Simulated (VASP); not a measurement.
# TaRu (P4/mmm) in VASP: further runs

TaRu is run at these levels: LDA; tasks: single point, relaxation of cell and atoms.

Program: VASP 6.6.1. These are calculated values, not measurements. Logs are shortened: lines on timing, memory, paths and dates and some standing lists are left out, and cuts for length are marked.

## (1) The cell of the first run

Symmetry: P4/mmm, No. 123, tetragonal system. Conventional cell: a = 3.007 Å, b = 3.007 Å, c = 3.360 Å, α = 90.00°, β = 90.00°, γ = 90.00°. Within 3.6 Å of Ta (site symmetry 4/mmm) lie 8 Ru at 2.71 Å and 6 Ta at 3.01 to 3.36 Å. Within 3.6 Å of Ru (site symmetry 4/mmm) lie 8 Ta at 2.71 Å and 6 Ru at 3.01 to 3.36 Å.

## (2) Single point, LDA

Contents of INCAR:

```
SYSTEM = TaRu
ALGO = Normal
EDIFF = 1E-6
ENCUT = 560
GGA = CA
GGA_COMPAT = .False.
ISIF = 2
ISMEAR = -1
LASPH = .True.
LCHARG = .False.
LREAL = .False.
LWAVE = .False.
NBANDS = 22
NELM = 120
PREC = Accurate
SIGMA = 0.1
```

Contents of KPOINTS:

```
k-points
0
Gamma
  11 11 10
  0 0 0
```

Contents of POSCAR:

```
TaRu
1.0
    3.0066044396      0.0000000000      0.0000000000
    0.0000000000      3.0066044396      0.0000000000
    0.0000000000      0.0000000000      3.3601751557
Ta Ru
1 1
Direct
    0.5000000000      0.5000000000      0.5000000000
    0.0000000000      0.0000000000      0.0000000000
```

Potentials or basis: VASP PAW LDA potentials, release 64 (Ta_sv_GW, Ru_sv).

Started as:

```sh
$ cat potpaw_LDA.64/Ta_sv_GW/POTCAR potpaw_LDA.64/Ru_sv/POTCAR > POTCAR
$ mpirun -np 1 vasp_std > vasp.out
```

OUTCAR:

```text
SYSTEM = TaRu
   EDIFF = 1E-6
   ENCUT = 560
   GGA = CA
   ISIF = 2
   ISMEAR = -1
   LASPH = .True.
   LREAL = .False.
   NELM = 120
   PREC = Accurate

 ion  position               nearest neighbor table
   1  0.500  0.500  0.500-   2 2.71   2 2.71   2 2.71   2 2.71   2 2.71   2 2.71   2 2.71   2 2.71

   2  0.000  0.000  0.000-   1 2.71   1 2.71   1 2.71   1 2.71   1 2.71   1 2.71   1 2.71   1 2.71

  LATTYP: Found a simple tetragonal cell.
 ALAT       =     3.0066044396
 C/A-ratio  =     1.1175980157

  Lattice vectors:

 A1 = (   3.0066044396,   0.0000000000,   0.0000000000)
 A2 = (   0.0000000000,   3.0066044396,   0.0000000000)
 A3 = (   0.0000000000,   0.0000000000,   3.3601751557)

Analysis of symmetry for initial positions (statically):
=====================================================================
 Subroutine PRICEL returns:
 Original cell was already a primitive cell.

 Routine SETGRP: Setting up the symmetry group for a
 simple tetragonal supercell.

 Subroutine GETGRP returns: Found 16 space group operations
 (whereof 16 operations were pure point group operations)
 out of a pool of 16 trial point group operations.

The static configuration has the point symmetry D_4h.

Analysis of symmetry for dynamics (positions and initial velocities):
=====================================================================
 Subroutine PRICEL returns:
 Original cell was already a primitive cell.

 Routine SETGRP: Setting up the symmetry group for a
 simple tetragonal supercell.

 Subroutine GETGRP returns: Found 16 space group operations
 (whereof 16 operations were pure point group operations)
 out of a pool of 16 trial point group operations.

The dynamic configuration has the point symmetry D_4h.

 Subroutine INISYM returns: Found 16 space group operations
 (whereof 16 operations are pure point group operations),
 and found     1 'primitive' translations

----------------------------------------------------------------------------------------

                                     Primitive cell

  volume of cell :      30.3749

  direct lattice vectors                    reciprocal lattice vectors
     3.006604440  0.000000000  0.000000000     0.332601119  0.000000000  0.000000000
     0.000000000  3.006604440  0.000000000     0.000000000  0.332601119  0.000000000
[... 79 lines left out ...]
   ISPIN  =      1    spin polarized calculation?
   LNONCOLLINEAR =      F non collinear calculations
   LSORBIT =      F    spin-orbit coupling
   LASPH  =      T    aspherical Exc in radial PAW
   ENCUT  =  560.0 eV  41.16 Ry    6.42 a.u.   5.80  5.80  6.48*2*pi/ulx,y,z
   NELM   =    120;   NELMIN=  2; NELMDL= -5     # of ELM steps
   EDIFF  = 0.1E-05   stopping-criterion for ELM
   LREAL  =      F    real-space projection
   EDIFFG = 0.1E-04   stopping-criterion for IOM
   NSW    =      0    number of steps for IOM
   IBRION =     -1    ionic relax: 0-MD 1-quasi-New 2-CG
   NFREE  =      0    steps in history (QN), initial steepest desc. (CG)
   ISIF   =      2    stress and relaxation
   ISYM   =      2    0-nonsym 1-usesym 2-fastsym
   POTIM  = 0.5000    time-step for ionic-motion
   TEBEG  =    0.0;   TEEND  =   0.0 temperature during run
   PSTRESS=    0.0 pullay stress
   NELECT =      29.0000    total number of electrons
   NUPDOWN=      -1.0000    fix difference up-down
   EMIN   =  10.00;   EMAX   =-10.00  energy-range for DOS
   EFERMI =   0.00;   METHOD = LEGACY
   ISMEAR =    -1;   SIGMA  =   0.10  broadening in eV -4-tet -1-fermi 0-gaus
   EFERMI_NEDOS =   21; number of points for ismear=-14 and -15
   IALGO  =     38    algorithm
   IMIX   =      4    mixing-type and parameters
     AMIX     =   0.40;   BMIX     =  1.00
     AMIX_MAG =   1.60;   BMIX_MAG =  1.00
  volume/ion in A,a.u.               =      15.19       102.49
  Fermi-wavevector in a.u.,A,eV,Ry     =   1.612016  3.046268 35.356036  2.598595
  Thomas-Fermi vector in A             =   2.707314
   LORBIT       =      0    0 simple, 1 ext, 2 COOP (PROOUT), +10 PAW based schemes
   GGA     = CA    functional components
   LHFCALC =     F    Hartree Fock is set to
   AEXX    =    0.0000 exact exchange contribution
   IVDW    =     0    specifies the selected vdW correction
   LEPSILON=     F    determine dielectric tensor
   LRPA    =     F    only Hartree local field effects (RPA)
 non-spin polarized calculation
  energy-cutoff  :      560.00
  volume of cell :       30.37
 maximum number of plane-waves:       937
 NGX is ok and might be reduce to    24
   NGX = 11   NGY = 11   NGZ = 13

 number of electron      29.0000004 magnetization

 Free energy of the ion-electron system (eV)
  ---------------------------------------------------
  ext. energy  EPLUGINS =         0.00000000
  ---------------------------------------------------
  free energy    TOTEN  =       -26.59807717 eV

  energy without entropy =      -26.53074965  energy(sigma->0) =      -26.56441341

 E-fermi :  13.5733     XC(G=0): -14.0426

 val. band max:       13.5640681609   @ k =   0.4545   0.1818   0.0000
 cond. band min:      13.5908034095   @ k =   0.2727   0.0000   0.2000
 fundamental gap:      0.0267352486
 Fermi energy:        13.5732961795

 k-point     1 :       0.0000    0.0000    0.0000
  band No.  band energies     occupation
      1     -58.9759      2.00000
      2     -54.3825      2.00000
      3     -29.2263      2.00000
      4     -29.1460      2.00000
      5     -29.1460      2.00000
      6     -21.0031      2.00000
[... 589 lines left out ...]
     21      23.1338      0.00000
     22      26.1287      0.00000

 [... further k-points ...]

------------------------ aborting loop because EDIFF is reached ----------------------------------------

  FORCE on cell =-STRESS in cart. coord.  units (eV):
  Direction    XX          YY          ZZ          XY          YZ          ZX
  --------------------------------------------------------------------------------------
  -------------------------------------------------------------------------------------
  Total        0.0691026      0.0691026      0.0638813      0.0000000     -0.0000000      0.0000000
  in kB        3.6449413      3.6449413      3.3695317      0.0000000     -0.0000000      0.0000000
  external PRESSURE =       3.5531381 kB  Pullay stress =       0.0000000 kB

 VOLUME and BASIS-vectors are now :
 -----------------------------------------------------------------------------
  energy-cutoff  :      560.00
  volume of cell :       30.37
      direct lattice vectors                 reciprocal lattice vectors
     3.006604440  0.000000000  0.000000000     0.332601119  0.000000000  0.000000000
     0.000000000  3.006604440  0.000000000     0.000000000  0.332601119  0.000000000
     0.000000000  0.000000000  3.360175156     0.000000000  0.000000000  0.297603534

 POSITION                                       TOTAL-FORCE (eV/Angst)
 -----------------------------------------------------------------------------------
      1.50330      1.50330      1.68009         0.000000      0.000000      0.000000
      0.00000      0.00000      0.00000         0.000000      0.000000      0.000000
 -----------------------------------------------------------------------------------
    total drift:                                0.000000      0.000000     -0.000000

  FREE ENERGIE OF THE ION-ELECTRON SYSTEM (eV)
  ---------------------------------------------------
  free  energy   TOTEN  =       -26.5980771663 eV

  energy  without entropy=      -26.5307496459  energy(sigma->0) =      -26.56441341
```

OSZICAR:

```text
N       E                     dE             d eps       ncg     rms          rms(c)
DAV:   1     0.321728511808E+03    0.32173E+03   -0.17690E+04  5552   0.145E+03
DAV:   2    -0.138208143161E+02   -0.33555E+03   -0.32273E+03  6446   0.462E+02
DAV:   3    -0.282487158914E+02   -0.14428E+02   -0.14291E+02  7618   0.935E+01
DAV:   4    -0.284542144476E+02   -0.20550E+00   -0.20544E+00  6156   0.956E+00
DAV:   5    -0.284577897371E+02   -0.35753E-02   -0.35753E-02  7652   0.110E+00    0.848E+01
DAV:   6    -0.270355398541E+02    0.14222E+01   -0.34762E+00  6090   0.974E+00    0.670E+01
DAV:   7    -0.298340684414E+02   -0.27985E+01   -0.20377E+01  5958   0.284E+01    0.218E+01
DAV:   8    -0.266401293104E+02    0.31939E+01   -0.14276E+01  5912   0.214E+01    0.670E+00
DAV:   9    -0.265989048367E+02    0.41224E-01   -0.36295E-01  6036   0.366E+00    0.410E+00
DAV:  10    -0.265983201533E+02    0.58468E-03   -0.60243E-03  6474   0.561E-01    0.240E+00
DAV:  11    -0.265981580344E+02    0.16212E-03   -0.12890E-03  6510   0.338E-01    0.196E+00
DAV:  12    -0.265981164539E+02    0.41581E-04   -0.27886E-04  6066   0.185E-01    0.126E+00
DAV:  13    -0.265980783181E+02    0.38136E-04   -0.76615E-05  6246   0.675E-02    0.198E-01
DAV:  14    -0.265980772218E+02    0.10963E-05   -0.30238E-06  5376   0.149E-02    0.577E-02
DAV:  15    -0.265980771663E+02    0.55533E-07   -0.58501E-07  3150   0.630E-03
   1 F= -.26598077E+02 E0= -.26564413E+02  d E =-.673275E-01
```

Run time: 37 s. Hardware: 1 thread of Intel Xeon Platinum 8488C (Sapphire Rapids), shared host; peak memory 0.21 GiB.

Results:

- Free energy: -26.5981 eV
- Pressure: 0.4 GPa
- Band gap on the k mesh: zero (an odd number of electrons rules out a gap without spin polarisation)

Levels at points of the mesh, in eV from the Fermi level:
| k point | band 11 | band 12 | band 13 | band 14 | band 15 | band 16 | band 17 | band 18 |
| --- | --- | --- | --- | --- | --- | --- | --- | --- |
| (0.00, 0.00, 0.00) | -5.90 | -2.47 | -2.47 | -1.50 | 0.40 | 1.90 | 4.56 | 4.70 |
| (0.00, 0.00, 0.50) | -4.10 | -2.70 | -1.83 | -1.83 | -0.79 | 0.08 | 0.86 | 0.86 |

Caveat: spin-orbit coupling is left out, which moves the levels of the heavy elements.

## (3) Relaxation of cell and atoms, LDA

This run uses another cell than the first one, of 15.79 Å³/atom.

Contents of INCAR:

```
PREC     = Accurate       # precision mode
ENCUT    = 560            # plane-wave cutoff, eV
EDIFF    = 1E-7           # SCF threshold, eV
ISMEAR   = -1             # smearing method
SIGMA    = 0.1            # smearing width, eV
LREAL    = F              # projectors in reciprocal space
LASPH    = T              # aspherical terms in the spheres
NELM     = 120            # most SCF steps
ALGO     = Normal         # electronic algorithm
ISIF     = 3              # what is computed and relaxed
LWAVE    = F              # write WAVECAR
LCHARG   = F              # write CHGCAR
IBRION   = 2              # ionic algorithm
NSW      = 80             # ionic steps
EDIFFG   = -0.02          # ionic threshold
GGA_COMPAT= F            
NELMIN   = 4
```

Contents of KPOINTS:

```
Automatic mesh
0
Gamma
  11 11 10
```

Contents of POSCAR:

```
TaRu
1.0
    3.0530000000      0.0000000000      0.0000000000
    0.0000000000      3.0530000000      0.0000000000
    0.0000000000      0.0000000000      3.3890000000
Ta Ru
1 1
Direct
    0.5000000000      0.5000000000      0.5000000000
    0.0000000000      0.0000000000      0.0000000000
```

Potentials or basis: VASP PAW LDA potentials, release 64 (Ta_sv_GW, Ru_sv).

Started as:

```sh
$ cat potpaw_LDA.64/Ta_sv_GW/POTCAR potpaw_LDA.64/Ru_sv/POTCAR > POTCAR
$ mpirun -np 1 vasp_std > vasp.out
```

OUTCAR:

```text
PREC = Accurate
   ENCUT = 560
   EDIFF = 1E-7
   ISMEAR = -1
   LREAL = F
   LASPH = T
   NELM = 120
   ISIF = 3
   IBRION = 2
   NSW = 80
   EDIFFG = -0.02
   NELMIN = 4

 ion  position               nearest neighbor table
   1  0.500  0.500  0.500-   2 2.74   2 2.74   2 2.74   2 2.74   2 2.74   2 2.74   2 2.74   2 2.74

   2  0.000  0.000  0.000-   1 2.74   1 2.74   1 2.74   1 2.74   1 2.74   1 2.74   1 2.74   1 2.74

  LATTYP: Found a simple tetragonal cell.
 ALAT       =     3.0530000000
 C/A-ratio  =     1.1100556829

  Lattice vectors:

 A1 = (   3.0530000000,   0.0000000000,   0.0000000000)
 A2 = (   0.0000000000,   3.0530000000,   0.0000000000)
 A3 = (   0.0000000000,   0.0000000000,   3.3890000000)

Analysis of symmetry for initial positions (statically):
=====================================================================
 Subroutine PRICEL returns:
[... 469 lines left out ...]

 E-fermi :  13.5491     XC(G=0): -14.0334

 val. band max:       13.5352694383   @ k =   0.4545   0.1818   0.0000
 cond. band min:      13.5674192697   @ k =   0.2727   0.0000   0.2000
 fundamental gap:      0.0321498314
 Fermi energy:        13.5491455854

 k-point     1 :       0.0000    0.0000    0.0000
  band No.  band energies     occupation
      1     -59.0008      2.00000
      2     -54.4136      2.00000
      3     -29.2503      2.00000
      4     -29.1714      2.00000
      5     -29.1714      2.00000
      6     -21.0321      2.00000
[... 481 lines left out ...]
      5     -29.1625      2.00000
      6     -21.0601      2.00000
[... 10 lines left out ...]
     17      15.3200      0.00000
     18      16.0068      0.00000

 [... further k-points ...]

------------------------ aborting loop because EDIFF is reached ----------------------------------------

  FORCE on cell =-STRESS in cart. coord.  units (eV):
  Direction    XX          YY          ZZ          XY          YZ          ZX
  --------------------------------------------------------------------------------------
  -------------------------------------------------------------------------------------
  Total       -0.0080708     -0.0080708     -0.0011884      0.0000000      0.0000000      0.0000000
  in kB       -0.4250433     -0.4250433     -0.0625871      0.0000000      0.0000000      0.0000000
  external PRESSURE =      -0.3042246 kB  Pullay stress =       0.0000000 kB
[... 17 lines left out ...]
  FREE ENERGIE OF THE ION-ELECTRON SYSTEM (eV)
  ---------------------------------------------------
  free  energy   TOTEN  =       -26.6002749533 eV

  energy  without entropy=      -26.5329007954  energy(sigma->0) =      -26.56658787

 reached required accuracy - stopping structural energy minimisation
```

OSZICAR:

```text
N       E                     dE             d eps       ncg     rms          rms(c)
DAV:   1     0.332440051274E+03    0.33244E+03   -0.18189E+04  4536   0.176E+03
[... 104 lines left out ...]
DAV:   1    -0.266006892620E+02   -0.44381E-03   -0.22236E-02  4536   0.167E+00    0.173E-01
DAV:   2    -0.266004425713E+02    0.24669E-03   -0.19816E-03  5040   0.363E-01    0.106E-01
DAV:   3    -0.266003253158E+02    0.11726E-03   -0.97222E-04  5380   0.176E-01    0.185E-01
DAV:   4    -0.266002907197E+02    0.34596E-04   -0.58065E-05  5276   0.612E-02    0.788E-02
DAV:   5    -0.266002750332E+02    0.15687E-04   -0.49236E-05  5780   0.603E-02    0.170E-02
DAV:   6    -0.266002749034E+02    0.12980E-06   -0.26388E-06  6078   0.131E-02    0.250E-02
DAV:   7    -0.266002749533E+02   -0.49879E-07   -0.19617E-07  4440   0.344E-03
   9 F= -.26600275E+02 E0= -.26566588E+02  d E =-.100968E-03
```

Run time: 6.2 min. Hardware: 1 thread of Intel Xeon Platinum 8259CL at 2.50GHz (Skylake/Cascade Lake), shared host; peak memory 0.22 GiB.

Results:

```
Free energy                           : -26.6003 eV
Relaxed volume                        : 15.21 Å³/atom
Relaxed cell                          : a = 3.009 Å, b = 3.009 Å, c = 3.360 Å, α = 90.00°, β = 90.00°, γ = 90.00°
Space group after relaxing (to 0.1 Å) : P4/mmm (No. 123)
Energy gained by relaxing             : 19.2 meV/atom
Ionic steps                           : 9
Pressure after relaxing               : 0.0 GPa
Band gap on the k mesh                : zero (an odd number of electrons rules out a gap without spin polarisation)
```

Step by step:
| step | energy change (eV) | largest force (eV/Å) | pressure (GPa) | volume (Å³) |
| --- | --- | --- | --- | --- |
| 1 | 0.0000 | 0.0000 | -10.07 | 31.59 |
| 2 | 0.3167 | 0.0000 | 39.58 | 27.26 |
| 3 | -0.0381 | 0.0000 | -0.49 | 30.47 |
| 4 | -0.0382 | 0.0000 | -0.06 | 30.42 |
| 5 | -0.0382 | 0.0000 | 0.17 | 30.40 |
| 6 | -0.0383 | 0.0000 | -0.37 | 30.46 |
| 7 | -0.0383 | 0.0000 | -0.27 | 30.45 |
| 8 | -0.0383 | 0.0000 | -0.15 | 30.43 |
| 9 | -0.0384 | 0.0000 | -0.03 | 30.42 |

Final structure:
```
Ta Ru
1.0
     3.00896    0.00000    0.00000
     0.00000    3.00896    0.00000
     0.00000    0.00000    3.36016
Ta Ru
1 1
Cartesian
  1.5045 1.5045 1.6801
  0.0000 3.0090 0.0000
```

Levels at points of the mesh, in eV from the Fermi level:
```
           k point  band 11  band 12  band 13  band 14  band 15  band 16  band 17  band 18
(0.00, 0.00, 0.00)    -5.89    -2.46    -2.46    -1.50     0.41     1.89     4.54     4.68
(0.00, 0.00, 0.50)    -4.09    -2.69    -1.83    -1.83    -0.80     0.08     0.85     0.85
```

Caveat: spin-orbit coupling is left out, which moves the levels of the heavy elements. LDA usually gives volumes a few per cent too small.

The gap in the log of VASP goes by the Fermi energy; the results here count the filled bands.